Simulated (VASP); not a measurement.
# Cu2Sn2Pd (P-3m1) in VASP: notebook

One crystal, Cu2Sn2Pd, is run at these levels: PBEsol; tasks: single point.

Program: VASP 6.6.1. These are calculated values, not measurements. Logs are shortened: lines on timing, memory, paths and dates and some standing lists are left out, and cuts for length are marked.

### 1 The crystal as given

The structure is trigonal, space group P-3m1 (No. 164). The conventional cell has a = 4.416 Å, b = 4.416 Å, c = 5.522 Å, α = 90.00°, β = 90.00°, γ = 120.00°. Cu (site symmetry 3m) is surrounded by 5 Sn at 2.60 to 2.77 Å and 3 Pd at 2.78 Å. Around Sn (site symmetry 3m) lie 5 Cu at 2.60 to 2.77 Å. Around Pd (site symmetry -3m) lie 6 Cu at 2.78 Å and 6 Sn at 3.03 Å.

The cell comes from a database or a generator and needn't be the stable form of this composition.

### 2 Single point, PBEsol

INCAR

```
PREC = Accurate
ENCUT = 520
EDIFF = 1E-6
ISMEAR = 1
SIGMA = 0.15
LREAL = False
LASPH = True
NELM = 100
ALGO = Normal
ISIF = 2
LWAVE = False
LCHARG = False
GGA = PS
NBANDS = 38
```

KPOINTS

```
Automatic mesh
0
Gamma
  4 4 3
```

POSCAR

```
Cu2Sn2Pd
1.0
    4.4158690000      0.0000000000      0.0000000000
   -2.2079340000      3.8242550000      0.0000000000
    0.0000000000      0.0000000000      5.5218450000
Cu Sn Pd
2 2 1
Direct
    0.3333333333      0.6666666667      0.7023370000
    0.6666666667      0.3333333333      0.2976630000
    0.3333333333      0.6666666667      0.2042310000
    0.6666666667      0.3333333333      0.7957690000
    0.0000000000      0.0000000000      0.5000000000
```

Potentials or basis: VASP PAW PBE potentials, release 64 (Cu, Sn_d, Pd).

On the command line:

```sh
$ cat potpaw_PBE.64/Cu/POTCAR potpaw_PBE.64/Sn_d/POTCAR potpaw_PBE.64/Pd/POTCAR > POTCAR
$ mpirun -np 1 vasp_std > vasp.out
```

OUTCAR:

```text
PREC = Accurate
   ENCUT = 520
   EDIFF = 1E-6
   ISMEAR = 1
   LREAL = False
   LASPH = True
   NELM = 100
   ISIF = 2
   GGA = PS

 ion  position               nearest neighbor table
   1  0.333  0.667  0.702-   4 2.60   4 2.60   4 2.60   3 2.75   3 2.77   5 2.78   5 2.78   5 2.78

   2  0.667  0.333  0.298-   3 2.60   3 2.60   3 2.60   4 2.75   4 2.77   5 2.78   5 2.78   5 2.78

   3  0.333  0.667  0.204-   2 2.60   2 2.60   2 2.60   1 2.75   1 2.77   5 3.03   5 3.03   5 3.03
                             4 3.40   4 3.40   4 3.40
   4  0.667  0.333  0.796-   1 2.60   1 2.60   1 2.60   2 2.75   2 2.77   5 3.03   5 3.03   5 3.03
                             3 3.40   3 3.40   3 3.40
   5  0.000  0.000  0.500-   1 2.78   2 2.78   1 2.78   2 2.78   2 2.78   1 2.78   3 3.03   4 3.03
                             4 3.03   3 3.03   4 3.03   3 3.03

  LATTYP: Found a hexagonal cell.
 ALAT       =     4.4158690000
 C/A-ratio  =     1.2504548935

  Lattice vectors:

 A1 = (   4.4158690000,   0.0000000000,   0.0000000000)
 A2 = (  -2.2079340000,   3.8242550000,   0.0000000000)
 A3 = (   0.0000000000,   0.0000000000,   5.5218450000)

Analysis of symmetry for initial positions (statically):
=====================================================================
 Subroutine PRICEL returns:
 Original cell was already a primitive cell.

 Routine SETGRP: Setting up the symmetry group for a
 hexagonal supercell.

 Subroutine GETGRP returns: Found 12 space group operations
 (whereof 12 operations were pure point group operations)
 out of a pool of 24 trial point group operations.

The static configuration has the point symmetry D_3d.

Analysis of symmetry for dynamics (positions and initial velocities):
=====================================================================
 Subroutine PRICEL returns:
 Original cell was already a primitive cell.

 Routine SETGRP: Setting up the symmetry group for a
 hexagonal supercell.

 Subroutine GETGRP returns: Found 12 space group operations
 (whereof 12 operations were pure point group operations)
 out of a pool of 24 trial point group operations.

The dynamic configuration has the point symmetry D_3d.

 Subroutine INISYM returns: Found 12 space group operations
[... 84 lines left out ...]
   LASPH  =      T    aspherical Exc in radial PAW
   ENCUT  =  520.0 eV  38.22 Ry    6.18 a.u.   8.21  8.21 10.27*2*pi/ulx,y,z
   NELM   =    100;   NELMIN=  2; NELMDL= -5     # of ELM steps
   EDIFF  = 0.1E-05   stopping-criterion for ELM
   LREAL  =      F    real-space projection
   EDIFFG = 0.1E-04   stopping-criterion for IOM
   NSW    =      0    number of steps for IOM
   IBRION =     -1    ionic relax: 0-MD 1-quasi-New 2-CG
   NFREE  =      0    steps in history (QN), initial steepest desc. (CG)
   ISIF   =      2    stress and relaxation
   ISYM   =      2    0-nonsym 1-usesym 2-fastsym
   POTIM  = 0.5000    time-step for ionic-motion
   TEBEG  =    0.0;   TEEND  =   0.0 temperature during run
   PSTRESS=    0.0 pullay stress
   NELECT =      60.0000    total number of electrons
   NUPDOWN=      -1.0000    fix difference up-down
   EMIN   =  10.00;   EMAX   =-10.00  energy-range for DOS
   EFERMI =   0.00;   METHOD = LEGACY
   ISMEAR =     1;   SIGMA  =   0.15  broadening in eV -4-tet -1-fermi 0-gaus
   EFERMI_NEDOS =   21; number of points for ismear=-14 and -15
   IALGO  =     38    algorithm
   IMIX   =      4    mixing-type and parameters
     AMIX     =   0.40;   BMIX     =  1.00
     AMIX_MAG =   1.60;   BMIX_MAG =  1.00
  volume/ion in A,a.u.               =      18.65       125.86
  Fermi-wavevector in a.u.,A,eV,Ry     =   1.413328  2.670802 27.177568  1.997495
  Thomas-Fermi vector in A             =   2.534985
   LORBIT       =      0    0 simple, 1 ext, 2 COOP (PROOUT), +10 PAW based schemes
   GGA     = PS    functional components
   LHFCALC =     F    Hartree Fock is set to
   AEXX    =    0.0000 exact exchange contribution
   IVDW    =     0    specifies the selected vdW correction
   LEPSILON=     F    determine dielectric tensor
   LRPA    =     F    only Hartree local field effects (RPA)
 non-spin polarized calculation
 Methfessel and Paxton  Order N= 1 SIGMA  =   0.15
  energy-cutoff  :      520.00
  volume of cell :       93.25
 maximum number of plane-waves:      2538
 NGX is ok and might be reduce to    36
   NGX = 17   NGY = 17   NGZ = 21

 number of electron      59.9999988 magnetization

 Free energy of the ion-electron system (eV)
  ---------------------------------------------------
  ext. energy  EPLUGINS =         0.00000000
  ---------------------------------------------------
  free energy    TOTEN  =       -23.60042397 eV

  energy without entropy =      -23.59853284  energy(sigma->0) =      -23.59979359

 E-fermi :   7.9972     XC(G=0): -11.4714

 val. band max:        7.9728224556   @ k =   0.0000   0.0000   0.3333
 cond. band min:       8.0712283320   @ k =   0.2500  -0.0000   0.3333
 fundamental gap:      0.0984058764
 Fermi energy:         7.9971509991

 k-point     1 :       0.0000    0.0000    0.0000
  band No.  band energies     occupation
      1     -13.4057      2.00000
      2     -13.3869      2.00000
      3     -13.3869      2.00000
      4     -13.3570      2.00000
      5     -13.3570      2.00000
      6     -13.3545      2.00000
[... 358 lines left out ...]
     37      14.2666      0.00000
     38      15.3032      0.00000

------------------------ aborting loop because EDIFF is reached ----------------------------------------

  FORCE on cell =-STRESS in cart. coord.  units (eV):
  Direction    XX          YY          ZZ          XY          YZ          ZX
  --------------------------------------------------------------------------------------
  -------------------------------------------------------------------------------------
  Total       -3.0230592     -3.0230596     -3.5660416     -0.0000004      0.0000000      0.0000000
  in kB      -51.9409626    -51.9409698    -61.2702642     -0.0000068      0.0000000      0.0000000
  external PRESSURE =     -55.0507322 kB  Pullay stress =       0.0000000 kB

 VOLUME and BASIS-vectors are now :
 -----------------------------------------------------------------------------
  energy-cutoff  :      520.00
  volume of cell :       93.25
      direct lattice vectors                 reciprocal lattice vectors
     4.415869000  0.000000000  0.000000000     0.226455993  0.130744390  0.000000000
    -2.207934000  3.824255000  0.000000000     0.000000000  0.261488839  0.000000000
     0.000000000  0.000000000  5.521845000     0.000000000  0.000000000  0.181098890

 POSITION                                       TOTAL-FORCE (eV/Angst)
 -----------------------------------------------------------------------------------
      0.00000      2.54950      3.87820        -0.000000      0.000000     -0.160692
      2.20793      1.27475      1.64365         0.000000      0.000000      0.160692
      0.00000      2.54950      1.12773        -0.000000     -0.000000      0.167515
      2.20793      1.27475      4.39411        -0.000000      0.000000     -0.167515
      0.00000      0.00000      2.76092         0.000000      0.000000      0.000000
 -----------------------------------------------------------------------------------
    total drift:                                0.000000     -0.000000      0.000000

  FREE ENERGIE OF THE ION-ELECTRON SYSTEM (eV)
  ---------------------------------------------------
  free  energy   TOTEN  =       -23.6004239660 eV

  energy  without entropy=      -23.5985328438  energy(sigma->0) =      -23.59979359
```

stdout:

```text
POSCAR found type information on POSCAR CuSnPd
 POSCAR found :  3 types and       5 ions
 scaLAPACK will be used
 -----------------------------------------------------------------------------
|                                                                             |
|                                                                             |
|     You enforced a specific xc type in the INCAR file but a different       |
|     I HOPE YOU KNOW WHAT YOU ARE DOING!                                     |
|                                                                             |
 -----------------------------------------------------------------------------

 LDA part: xc-table for (Slater+PW92), standard interpolation
 POSCAR, INCAR and KPOINTS ok, starting setup
 FFT: planning ... GRIDC
 FFT: planning ... GRID_SOFT
 FFT: planning ... GRID
 WAVECAR not read
 entering main loop
```

Wall time 42 s (1 thread of AMD EPYC 7R13 (Zen 3), shared host); peak memory 0.2 GiB.

Results:

```yaml
Free_energy: -23.6004 eV
Pressure: -5.5 GPa
Largest_force: 0.168 eV/Å
Band_gap_on_the_k_mesh: none (metal or under the smearing width)
```

Forces on the atoms (eV/Å):
```
Cu   0.000  0.000 -0.161
Cu   0.000  0.000  0.161
Sn   0.000  0.000  0.168
Sn   0.000  0.000 -0.168
Pd   0.000  0.000  0.000
```

Stress tensor (GPa, compression positive):
```
-5.19  0.00  0.00
 0.00 -5.19  0.00
 0.00  0.00 -6.13
```

Caveat: the k mesh is coarse (spacing up to 0.41 Å⁻¹), so the values aren't converged; the PAW data sets were made with another functional, which shifts forces and pressure a little.

### 3 Single point, PBEsol

INCAR

```
SYSTEM = Cu2Sn2Pd
ALGO = Normal
EDIFF = 1E-6
ENCUT = 520
GGA = PS
ISIF = 2
ISMEAR = 1
LASPH = .TRUE.
LCHARG = .TRUE.
LELF = .TRUE.
LREAL = .FALSE.
LVHAR = .TRUE.
LWAVE = .FALSE.
NBANDS = 38
NELM = 60
PREC = Accurate
SIGMA = 0.15
```

KPOINTS

```
k-points
0
G
  4 4 3
  0 0 0
```

POSCAR is that of step 2.

Potentials or basis: VASP PAW PBE potentials, release 64 (Cu, Sn_d, Pd).

On the command line:

```sh
$ cat potpaw_PBE.64/Cu/POTCAR potpaw_PBE.64/Sn_d/POTCAR potpaw_PBE.64/Pd/POTCAR > POTCAR
$ mpirun -np 1 vasp_std > vasp.out
```

Wall time 42 s (1 thread of AMD EPYC 7R13 (Zen 3), shared host); peak memory 0.2 GiB.

It converged, with:

- Free energy: -23.6004 eV
- Pressure: -5.5 GPa
- Largest force: 0.168 eV/Å
- Band gap on the k mesh: none (metal or under the smearing width)

Forces on the atoms (eV/Å):
```
Cu   0.000  0.000 -0.161
Cu   0.000  0.000  0.161
Sn   0.000  0.000  0.168
Sn   0.000  0.000 -0.168
Pd   0.000  0.000  0.000
```

Stress tensor (GPa, compression positive):
```
-5.19  0.00  0.00
 0.00 -5.19  0.00
 0.00  0.00 -6.13
```

Levels at points of the mesh, in eV from the Fermi level:
```csv
k point,band 27,band 28,band 29,band 30,band 31,band 32,band 33,band 34
"(0.00, 0.00, 0.00)",-2.07,-1.60,0.92,1.40,1.40,2.74,2.74,3.43
"(0.50, 0.00, 0.00)",-2.11,-2.09,-2.07,-1.26,-0.48,-0.11,2.66,3.25
```

Caveat: the k mesh is coarse (spacing up to 0.41 Å⁻¹), so the values aren't converged; the PAW data sets were made with another functional, which shifts forces and pressure a little.
